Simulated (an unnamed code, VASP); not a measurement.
**BAs in two plane-wave programs**

Aim: how closely do two programs agree when they are given the same cell, functional and k mesh? The cell is taken from a series of runs on this material, whose earlier steps may have relaxed, scaled, displaced or heated it; both programs get it as it stands.

Program: the unnamed code. Level of theory: plane waves, with VASP 6.6.1 beside it; PBE. Results are calculated unless marked as measured.

### Step 1. Set-up

It takes space group I-4m2 (No. 119, tetragonal). The conventional cell has a = 3.383 Å, b = 3.383 Å, c = 4.954 Å, α = 90.00°, β = 90.00°, γ = 90.00°. Nearest to B lie 4 As at 2.10 Å. As has 4 B at 2.10 Å nearest. Farther neighbours are not listed.

Coordinates:

```cif
data_structure
_symmetry_space_group_name_H-M 'P 1'
_symmetry_Int_Tables_number 1
_cell_length_a 3.4435
_cell_length_b 3.4435
_cell_length_c 3.3832
_cell_angle_alpha 60.577
_cell_angle_beta 60.577
_cell_angle_gamma 58.845
_cell_volume 28.35
loop_
_atom_site_label
_atom_site_type_symbol
_atom_site_fract_x
_atom_site_fract_y
_atom_site_fract_z
_atom_site_occupancy
B1 B 0.00000 0.00000 0.00000 1
As2 As 0.75000 0.75000 0.75000 1
```

### Step 2. The unnamed code: zone-centre phonons, PBE

The unnamed code runs on its PAW soft_1 files.

Second derivatives magnify differences that forces hide, and they need a tight electronic threshold.

input.yaml reads:

```yaml
crystal:
  lattice:
    - [0.0, 2.3922967791, 2.4768039317]
    - [2.3922967791, 0.0, 2.4768039317]
    - [2.3922967791, 2.3922967791, 0.0]
  atoms:
    - { symbol: B, position: [0.0, 0.0, 0.0] }
    - { symbol: As, position: [0.75, 0.75, 0.75] }
kpoints:
  mp_grid: { grid: [12, 12, 12] }
hamiltonian:
  xc: pbe
  pseudopotentials: { kind: paw, paw: { folder: soft_1 } }
scf:
  occupations: { method: fixed }
output:
  eigenvalues: true
phonons:
  method: dfpt
  dielectric: true
  rigid_motions: translations
```

Command:

```sh
$ dft run input.yaml --threads 4 --pin off --max-ram 10240MiB --backend cpu --events-out ev --progress --plain --runs-dir out
```

Numbers of over 12 decimals in the logs are rounded to 6 here.

Output:

```text
Engine: dft, aarch64-unknown-linux-gnu
Pseudopotentials: kind: paw
Pseudopotential: B, paw, valence charge 3, recommended cutoff 420 eV (normal), soft_1/B.paw
Pseudopotential: As, paw, valence charge 15, recommended cutoff 420 eV (normal), soft_1/As.paw
Functional definition: PBE
  parameter kappa = 0.804
  parameter beta = 0.066725
  exchange = pbe_x(kappa = kappa, mu = beta*pi^2/3)
  correlation = pbe_c(beta = beta)
Crystal: 2 atoms, lattice volume = 28.350 Å³
Basis set: ecut = 420 eV, 549 PW (Γ), exchange–correlation on 48×48×48 points (8 copies of the dense FFT grid, shifted against one another)
Bands: 13, of which v1, the nominal top of the filled ones, is band 9 counted from 1 (8 counted from 0)
Symmetry: 8 space group operations
k-points: 868 of 1728 (irreducible under 1 space group operation, time reversal used)
Non-local potential: B, projectors of the file, l = 0: 2, l = 1: 2, l = 2: 1
Non-local potential: As, projectors of the file, l = 0: 2, l = 1: 2, l = 2: 3, l = 3: 1
PAW form: soft (Blöchl's): semilocal exchange-correlation on the pseudo side does not see the compensation charge
PAW one-centre angular grid: B, 110 points (default); XC on 64 Gauss nodes
PAW one-centre angular grid: As, 590 points (default); XC on 64 Gauss nodes
Initial density: superposition of atomic densities (chi_scale 0.1, normalization cell, long waves kept (reshape's long-wave potential 0.00 eV rms))
Initial wavefunctions: pseudopotential atomic-orbital guess
Functional: x = pbe(κ = 0.804, μ = 0.219515), c = pbe(β = 0.066725)
SCF iter   1: F=—  HF=-5012.660334 eV  |F-HF|=—  |Δ(HF+E_count)|=         —  Δρ=7.29e-2  dr2=1.97e0  ethr=3.10e-3  ⟨swp⟩=4.4  Hψ=57560  notcnv=0  defer=1019
preconditioner: auto → none  [insulator: Δε(μ)=1.469 eV  Ē_g=12.109 eV  n_scr=8 (ndim 8)  ℏωp=19.7 eV  f_vac=0.000  ε∞_Penn≈3.7]
SCF iter   2: F=—  HF=-5012.125652 eV  |F-HF|=—  |Δ(HF+E_count)|=   5.35e-1  Δρ=2.52e-2  dr2=1.61e-1  ethr=3.10e-3  ⟨swp⟩=2.5  Hψ=24570  notcnv=0  defer=1370
SCF iter   3: F=—  HF=-5012.093957 eV  |F-HF|=—  |Δ(HF+E_count)|=   3.17e-2  Δρ=1.10e-2  dr2=2.35e-2  ethr=8.94e-4  ⟨swp⟩=2.4  Hψ=17279  notcnv=0  defer=1670
SCF iter   4: F=—  HF=-5012.093546 eV  |F-HF|=—  |Δ(HF+E_count)|=   4.10e-4  Δρ=4.09e-3  dr2=3.65e-3  ethr=1.31e-4  ⟨swp⟩=2.9  Hψ=18477  notcnv=0  defer=1723
SCF iter   5: F=—  HF=-5012.092938 eV  |F-HF|=—  |Δ(HF+E_count)|=   6.08e-4  Δρ=8.33e-4  dr2=1.33e-4  ethr=2.03e-5  ⟨swp⟩=3.0  Hψ=20815  notcnv=0  defer=1735
SCF iter   6: F=—  HF=-5012.092962 eV  |F-HF|=—  |Δ(HF+E_count)|=   2.39e-5  Δρ=1.01e-4  dr2=1.75e-6  ethr=7.37e-7  ⟨swp⟩=2.9  Hψ=20153  notcnv=0  defer=1560
SCF iter   7: F=—  HF=-5012.092964 eV  |F-HF|=—  |Δ(HF+E_count)|=   1.78e-6  Δρ=7.69e-6  dr2=1.07e-8  ethr=9.73e-9  ⟨swp⟩=2.0  Hψ=14766  notcnv=0
SCF iter   8: F=—  HF=-5012.092964 eV  |F-HF|=—  |Δ(HF+E_count)|=   2.08e-8  Δρ=5.52e-7  dr2=7.18e-11  ethr=1.00e-12  ⟨swp⟩=7.0  Hψ=75886  notcnv=0
SCF iter   9: F=-5012.092964 eV  HF=-5012.092964 eV  |F-HF|=0.00e0  |Δ(HF+E_count)|=  5.46e-11  Δρ=4.52e-8  dr2=5.17e-13  ethr=1.00e-12  ⟨swp⟩=6.0  Hψ=47707  notcnv=0
SCF 1 converged in 9 iterations: F = -5012.092964 eV  dr2 = 5.17e-13
  greatest PAW one-centre occupation: 0.999 electrons in one spin orbital (limit 2), on the As atom at site 1 (counted from 0), in its partial waves of l = 2
NSCF: frozen V_eff on 3 k-points
DFPT response loops at Γ: preconditioner auto → none (the input reference at scf.mixing.eps_inf says where Resta's filter doesn't serve); β = 0.50; Broyden in place of MSR1
── the response to a field inside a basis, on 12×12×12 k-points: an SCF that follows is theirs, and a resumed run solves both again ──
Bands: 10, of which v1, the nominal top of the filled ones, is band 9 counted from 1 (8 counted from 0)
k-points: 468 of 1728 (irreducible under 2 space group operations, time reversal used)
Initial density: handed on by an earlier stage of this run
Initial wavefunctions: pseudopotential atomic-orbital guess (no wavefunctions were taken with the density)
Eigensolver: Dense (468 Hₖ)
SCF iter   1: F=—  HF=-5012.092510 eV  |F-HF|=—  |Δ(HF+E_count)|=         —  Δρ=1.14e-4  dr2=9.01e-7  ethr=1.00e-1
preconditioner: auto → none  [insulator: Δε(μ)=1.117 eV  Ē_g=9.450 eV  n_scr=8 (ndim 8)  ℏωp=19.7 eV  f_vac=0.002  ε∞_Penn≈5.4]
SCF iter   2: F=—  HF=-5012.092511 eV  |F-HF|=—  |Δ(HF+E_count)|=   1.06e-6  Δρ=6.17e-5  dr2=3.00e-7  ethr=5.00e-9
SCF iter   3: F=-5012.092512 eV  HF=-5012.092512 eV  |F-HF|=2.01e-8  |Δ(HF+E_count)|=   4.56e-7  Δρ=1.21e-5  dr2=2.54e-8  ethr=1.66e-9
SCF 1 converged in 3 iterations: F = -5012.092512 eV  dr2 = 2.54e-8
DFPT response loops at Γ: mixed as the last ones told, above
SCF converged after 9 iterations
Free energy (F): -5012.092964 eV
Harris-Foulkes:  -5012.092964 eV  (|F-HF|=0.00e0)
Internal energy: -5012.092964 eV  (E = F + TS)
E sigma→0 (E₀):  -5012.092964 eV
Fermi energy:    10.212167 eV
--- Per-component energies (eV) ---
  E_band       = -227.081394
  E_kinetic    = 145.180202
  E_local      = -1989.207722  (includes V_loc(G=0)·N_el)
  E_nonlocal   = -384.213142
  E_hartree    = 1114.610670
  E_xc         = -102.726238
  E_vxc        = -111.816134  (∫ρ·V_xc dr)
  E_paw        = -2092.413809  (= ΣΔE_a)
  E_vpaw       = -116.245916  (= ΣTr[D̂ρ^β])
  E_aug_tail   = -0.000003  (compensation charges beyond the density's cutoff)
  E_ewald      = -1703.322922
  E_smearing   = -0.000000  (= −TS)
  E_closure    = -0.000000  (closes the sum)
  Σ components = -5012.092964   (vs F -5012.092964, Δ=0.00e0)
--- Band table (eV; the first three rows and the last of 868) ---
  k-point 0: bands = [... 5 lower, -4.9487, 9.8703, 10.2122, 10.2122, 13.2626, 13.2626, 13.4841, 14.2567]
  k-point 1: bands = [... 5 lower, -4.8386, 9.0503, 9.7945, 10.0096, 13.3522, 13.5442, 13.7257, 14.9715]
  k-point 2: bands = [... 5 lower, -4.5125, 7.2012, 9.3141, 9.5836, 13.1769, 14.1475, 14.2505, 16.3953]
  k-point 867: bands = [... 5 lower, -2.2203, 1.6046, 8.1436, 8.5494, 12.4966, 14.7785, 14.9777, 18.9085]
--- Phonons (Γ-DFPT): 4 representative perturbations + reference, on 868 of 1728 k-points (Σ response iterations 12) ---
  k mesh reduced under 1 symmetry operation, with k and −k counted as one. Each operation leaves every solved perturbation unchanged. A smaller set is not considered because the run solves the response to a homogeneous field
  ASR residual: 3.634e-5 → 0.000e0 eV/Å²; symmetrization residual: 3.037e-6 eV/Å²
  ASR residual per site (eV/Å²): 3.63e-5 1.31e-5
  Γ frequencies (cm⁻¹): 0.00 0.00 0.00 660.46 664.50 664.50
  ε∞ (high-frequency dielectric tensor):
        9.777044     0.000000     0.000000
        0.000000     9.777044     0.000000
        0.000000     0.000000    10.401943
  ε⁰ (static dielectric tensor: ions relaxed, cell fixed):
        9.843921     0.000000     0.000000
        0.000000     9.843921     0.000000
        0.000000     0.000000    10.450649
  ε⁰ − ε∞ (ionic part):
        0.066877     0.000000     0.000000
        0.000000     0.066877     0.000000
        0.000000     0.000000     0.048705
  softest optical mode at Γ: 660.46 cm⁻¹; the repairs (sum rule, projections) moved no ω² at Γ by more than (1.17 cm⁻¹)²
  Born effective charges Z* (e; rows j = field, columns β = displacement):
    site 0:
        -0.40091   -0.00000    0.00000
         0.00000   -0.40091   -0.00000
        -0.00000   -0.00000   -0.34005
    site 1:
         0.40091    0.00000   -0.00000
         0.00000    0.40091    0.00000
         0.00000    0.00000    0.34005
  Z* charge neutrality: 4.497e-4 e pre-enforcement
  solved inside a basis spanned on kpoints, on 12×12×12 k-points, its susceptibility summed on 16×16×16: ε∞ is read to err by 2.9e-2, Z* by 1.6e-2 e (field_mesh: kpoints solves on kpoints); Z* is corrected for what the basis lacks
  optical modes at Γ without the LO–TO term, one row a degenerate level:
      ω (cm⁻¹)  modes    IR ((D/Å)²/amu)
        660.46      1             0.2824
        664.50      2             0.7850
  optical modes at Γ + LO–TO along q̂ = [1.0000, 0.0000, 0.0000]:
      ω (cm⁻¹)  modes    IR ((D/Å)²/amu)
        660.46      1             0.2824
        664.50      1             0.3925
        666.76      1             0.3925
  optical modes at Γ + LO–TO along q̂ = [0.0000, 1.0000, 0.0000]:
      ω (cm⁻¹)  modes    IR ((D/Å)²/amu)
        660.46      1             0.2824
        664.50      1             0.3925
        666.76      1             0.3925
  optical modes at Γ + LO–TO along q̂ = [0.0000, 0.0000, 1.0000]:
      ω (cm⁻¹)  modes    IR ((D/Å)²/amu)
        662.00      1             0.2824
        664.50      2             0.7850
```

The job ended after 64 s (4 threads of Arm Neoverse V2, shared host; peak memory 1.4 GiB).

(Continued in part 2 of 2.)

[Lines on the potential files, build, host, timing and source positions are cut from VASP's logs without a mark.]

[Logs are printed without paths, hosts, clocks, repeated set-up lines and the standing remarks that a program may print on its own settings, such as how far it seeks lower states.]

[Hosts, paths, dates, database ids (printed as entryN), source tags and the programs' standing remarks are cut or masked in the printed files.]

[VASP runs that did not converge can be left out without a line of their own.]
